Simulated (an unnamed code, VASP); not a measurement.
# Cross-check of WSeS between VASP and the unnamed code, part 2 of 2

One calculation is typed for both programs; each brings its own data sets. How far apart do they land? Of the first pair: The structure shown is the start of the unnamed-code relaxation below; VASP solves that cell, so the two are compared at the walk's first step.

VASP 6.6.1 and the unnamed code.

So far: The structure; the unnamed code: relaxation, PBE; VASP: single point, PBE, start cell, pair 1.

### Step 3. VASP: single point, PBE, start cell, pair 1 (continued)

Level of this step: PBE, no spin polarisation; plane waves and PAW (W, Se, S) (VASP).

Numbers of over 12 decimals in the logs are rounded to 6 here.

OUTCAR, selected parts (step 3):

```text
ion  position               nearest neighbor table
   1  0.000  0.000  0.319-   3 2.46   3 2.46   3 2.46   2 2.57   2 2.57   2 2.57
   2  0.667  0.333  0.263-   1 2.57   1 2.57   1 2.57
   3  0.667  0.333  0.370-   1 2.46   1 2.46   1 2.46

  LATTYP: Found a hexagonal cell.
 ALAT       =     3.3143000000
 C/A-ratio  =     9.1527305917

 Subroutine GETGRP returns: Found  6 space group operations
 (whereof  6 operations were pure point group operations)

The static configuration has the point symmetry C_3v.

 Found     12 irreducible k-points:

   k-points           NKPTS =     12   k-points in BZ     NKDIM =     12   number of bands    NBANDS=     15

   dimension x,y,z NGX =    28 NGY =   28 NGZ =  240
   dimension x,y,z NGXF=    56 NGYF=   56 NGZF=  480

   ENCUT  =  520.0 eV  38.22 Ry    6.18 a.u.   6.16  6.16 56.40*2*pi/ulx,y,z

   NELECT =      18.0000    total number of electrons

 k-points in reciprocal lattice and weights: Automatic mesh
   0.00000000  0.00000000  0.00000000       0.012
   0.11111111  0.00000000  0.00000000       0.074
   0.22222222  0.00000000  0.00000000       0.074
   0.33333333  0.00000000  0.00000000       0.074
   0.44444444  0.00000000  0.00000000       0.074
   0.11111111  0.11111111  0.00000000       0.074
   0.22222222  0.11111111  0.00000000       0.148
   0.33333333  0.11111111  0.00000000       0.148
   0.44444444  0.11111111  0.00000000       0.074
   0.22222222  0.22222222  0.00000000       0.074
   0.33333333  0.22222222  0.00000000       0.148
   0.33333333  0.33333333  0.00000000       0.025

 dipolmoment           0.000000      0.000000      0.037100 electrons x Angstroem

 average (electrostatic) potential at core
       1 -49.2090       2 -61.5337       3 -94.7321

 E-fermi :  -2.5430

 k-point     1 :       0.0000    0.0000    0.0000
  band No.  band energies     occupation
    ...
      5      -5.9517      2.00000
      6      -5.3614      2.00000
      7      -4.6269      2.00000
      8      -4.6269      2.00000
      9      -3.3009      2.00000
     10      -0.5869      0.00000
     11      -0.5869      0.00000
     12      -0.3775      0.00000
     13      -0.3775      0.00000
     14       0.9967      0.00000
    ...

 k-point     2 :       0.1111    0.0000    0.0000
  band No.  band energies     occupation
    ...
      5      -5.8308      2.00000
      6      -5.7037      2.00000
      7      -4.8527      2.00000
      8      -4.6103      2.00000
      9      -3.4156      2.00000
     10      -0.9285      0.00000
     11      -0.7316      0.00000
     12      -0.5990      0.00000
     13      -0.2517      0.00000
     14       1.4581      0.00000
    ...

 k-point     3 :       0.2222    0.0000    0.0000
  band No.  band energies     occupation
    ...
      5      -6.5424      2.00000
      6      -5.7822      2.00000
      7      -5.0261      2.00000
      8      -4.8573      2.00000
      9      -3.8945      2.00000
     10      -1.3153      0.00000
     11      -0.9268      0.00000
     12      -0.5591      0.00000
     13       0.3145      0.00000
     14       2.1518      0.00000
    ...

  Total       -2.4824768     -2.4824768     -1.9550386     -0.0000000     -0.0000000      0.0000000
  in kB      -13.7828496    -13.7828497    -10.8544832     -0.0000000     -0.0000000      0.0000000
  external PRESSURE =     -12.8067275 kB  Pullay stress =       0.0000000 kB

  energy-cutoff  :      520.00
  volume of cell :      288.57
      direct lattice vectors                 reciprocal lattice vectors
     3.314300000  0.000000000  0.000000000     0.301722837  0.174199761  0.000000000
    -1.657150000  2.870268000  0.000000000     0.000000000  0.348399522  0.000000000
     0.000000000  0.000000000 30.334895000     0.000000000  0.000000000  0.032965336

 POSITION                                       TOTAL-FORCE (eV/Angst)
 -----------------------------------------------------------------------------------
      0.00000      0.00000      9.69065         0.000000     -0.000000      0.046036
      1.65715      0.95676      7.96954        -0.000000      0.000000      0.571103
      1.65715      0.95676     11.23699         0.000000     -0.000000     -0.617139
 -----------------------------------------------------------------------------------
    total drift:                               -0.000000      0.000000      0.000022

  FREE ENERGIE OF THE ION-ELECTRON SYSTEM (eV)
  ---------------------------------------------------
  free  energy   TOTEN  =       -22.6124711231 eV

  energy  without entropy=      -22.6124710918  energy(sigma->0) =      -22.61247111

 vacuum level on the upper side and lower side of the slab         2.486         1.780

 total charge
# of ion       s       p       d       tot
------------------------------------------
    1        0.525   0.603   4.081   5.209
    2        1.476   2.326   0.060   3.863
    3        1.356   2.329   0.000   3.684
--------------------------------------------------
tot          3.356   5.258   4.142  12.756

[... 3 further parts left out ...]
```

This run has no spin polarisation, so a moment on W, if there is one, isn't seen. The data set W keeps the semicore shell frozen, which is cheaper and a little less accurate.

### Step 4. Side by side

Known differences besides the potentials themselves: the unnamed code cuts the interaction across the vacuum, VASP repeats the sheet with a dipole correction (LDIPOL); the data sets hold 36 valence electrons in the unnamed code (on its default PAW (the set named soft_2) files) and 18 in VASP; the cutoff is 420 eV in the unnamed code and 520 eV in VASP. Total energies have different zeros and are not compared.

Forces (eV/Å; atoms numbered as in POSCAR):

```csv
atom,"unnamed code x, y, z","VASP x, y, z"
W1,"0.000, 0.000, 0.028","0.000, 0.000, 0.046"
Se2,"0.000, 0.000, 0.512","0.000, 0.000, 0.571"
S3,"0.000, 0.000, -0.540","0.000, 0.000, -0.617"
```

The forces differ by 33 meV/Å r.m.s., which is 11.8 % of the r.m.s. force of 0.281 eV/Å (both taken over all components). Where the cell holds vacuum, a pressure given here is an average over it and none of the material.

### Step 5. The unnamed code: relaxation, PBE

This run makes the geometry at which the two programs are then compared.

The structure compared here is the end of the unnamed-code relaxation.

This is the run of step 2 again, met here at its other cell.

### Step 6. VASP: single point, PBE, relaxed cell, pair 2

The same cell, functional, mesh and smearing now go to VASP, with its own data sets.

INCAR reads:

```
SYSTEM = WSeS
PREC = Accurate
ENCUT = 520
EDIFF = 1E-06
NELM = 120
ISMEAR = -1
SIGMA = 0.05
LREAL = .FALSE.
ALGO = Normal
GGA = PE
NBANDS = 15
LASPH = .TRUE.
LORBIT = 11
LWAVE = .FALSE.
LCHARG = .FALSE.
ISIF = 2
LDIPOL = .TRUE.
IDIPOL = 3
DIPOL = 0.5 0.5 0.318
LVHAR = .TRUE.
GGA_COMPAT = .FALSE.
EFERMI = MIDGAP
NELMDL = -8
KPAR = 2
```

POSCAR reads:

```
WSeS
1.0
    3.2529504460      0.0000000028      0.0000000000
   -1.6264752255      2.8171377221      0.0000000000
    0.0000000000      0.0000000000     30.3348948149
W Se S
1 1 1
Direct
    0.0000000000      0.0000000000      0.3194617807
    0.6666666667      0.3333333333      0.2630160237
    0.6666666667      0.3333333333      0.3701275345
```

KPOINTS reads:

```
Automatic mesh
0
Gamma
9 9 1
0 0 0
```

The projector-augmented-wave data sets are W, Se and S (PBE family, release 64).

Run with:

```console
mpirun -np 2 vasp_std
```

The log of the run:

```text
[... set-up lines as in an earlier step ...]
 entering main loop
       N       E                     dE             d eps       ncg     rms          rms(c)
DAV:   1     0.137135703959E+03    0.13714E+03   -0.56381E+03   360   0.839E+02
DAV:   2    -0.520098189193E+01   -0.14234E+03   -0.13200E+03   598   0.156E+02
DAV:   3    -0.235605563916E+02   -0.18360E+02   -0.18178E+02   514   0.712E+01
DAV:   4    -0.239583521767E+02   -0.39780E+00   -0.39604E+00   473   0.134E+01
[...]
DAV:  25    -0.226692267486E+02   -0.29780E-05   -0.59526E-08   348   0.658E-04    0.283E-04
DAV:  26    -0.226692288808E+02   -0.21322E-05   -0.62655E-08   348   0.639E-04    0.251E-04
DAV:  27    -0.226692298367E+02   -0.95591E-06   -0.16137E-08   362   0.434E-04
   1 F= -.22669230E+02 E0= -.22669230E+02  d E =-.518408E-08
```

Hardware: 2 MPI ranks of Intel Xeon 6975P-C (Granite Rapids), shared host.

Parts of OUTCAR (step 6):

```text
  Total       -0.2232542     -0.2232542     -0.1952381      0.0000000     -0.0000000      0.0000000
  in kB       -1.2867145     -1.2867145     -1.1252452      0.0000000     -0.0000000      0.0000000
  external PRESSURE =      -1.2328914 kB  Pullay stress =       0.0000000 kB

 POSITION                                       TOTAL-FORCE (eV/Angst)
 -----------------------------------------------------------------------------------
      0.00000      0.00000      9.69084        -0.000000     -0.000000      0.028197
      1.62648      0.93905      7.97856         0.000000     -0.000000      0.041262
      1.62648      0.93905     11.22778         0.000000      0.000000     -0.069459
 -----------------------------------------------------------------------------------
    total drift:                               -0.000000      0.000000     -0.000079

  FREE ENERGIE OF THE ION-ELECTRON SYSTEM (eV)
  ---------------------------------------------------
  free  energy   TOTEN  =       -22.6692298367 eV

  energy  without entropy=      -22.6692298315  energy(sigma->0) =      -22.66922983

[... 1 part as in an earlier step ...]

[... 2 further parts left out ...]
[key lines of the parts left out:]
E-fermi :  -2.3714
```

### Step 7. Side by side

What differs besides the data sets and the points named for the pairs above, as far as they apply: the data sets hold 36 valence electrons in the unnamed code (on its default PAW (the set named soft_2) files) and 18 in VASP. Total energies have different zeros and are not compared.

Compared:

```csv
quantity,unnamed code,VASP,difference
gap on the k mesh (eV),1.694,1.683,+0.011
```

Forces (eV/Å; atoms numbered as in POSCAR):

```csv
atom,"unnamed code x, y, z","VASP x, y, z"
W1,"0.000, 0.000, 0.009","0.000, 0.000, 0.028"
Se2,"0.000, 0.000, -0.006","0.000, 0.000, 0.041"
S3,"0.000, 0.000, -0.003","0.000, 0.000, -0.069"
```

The forces differ by 28 meV/Å r.m.s., where the r.m.s. force is 0.004 eV/Å in the unnamed code and 0.029 eV/Å in VASP: the atoms lie near their places of rest in the unnamed code, so a percentage would say little (all taken over all components). A gap on the mesh is an upper bound, since the band edges may lie between its points; neither run holds spin-orbit coupling, which can move the band edges of a compound of W. Where the cell holds vacuum, a pressure given here is an average over it and none of the material.

### Step 8. What came out

```
r.m.s. force difference (single point, PBE, start cell, pair 1)   : 12 % of the r.m.s. force
r.m.s. force difference (single point, PBE, relaxed cell, pair 2) : 28 meV/Å
```

**Reading.** The r.m.s. force difference is 12 % of the r.m.s. force (single point, PBE, start cell, pair 1), beyond the 3 % picked in this series as the mark of a large difference. The data sets hold unlike numbers of valence electrons (36 in the unnamed code and 18 in VASP), so part of the differences may come from the potentials. What causes the difference of the single point, PBE, start cell, pair 1 pair stays open here. What causes the difference of the single point, PBE, relaxed cell, pair 2 pair stays open here. How closely two codes agree says nothing of how well the functional describes the real material.

[Lines on the potential files, build, host, timing and source positions are cut from VASP's logs without a mark.]

[Logs are printed without paths, hosts, clocks, repeated set-up lines and the standing remarks that a program may print on its own settings, such as how far it seeks lower states.]

[Hosts, paths, dates, database ids (printed as entryN), source tags and the programs' standing remarks are cut or masked in the printed files.]

[VASP runs that did not converge can be left out without a line of their own.]
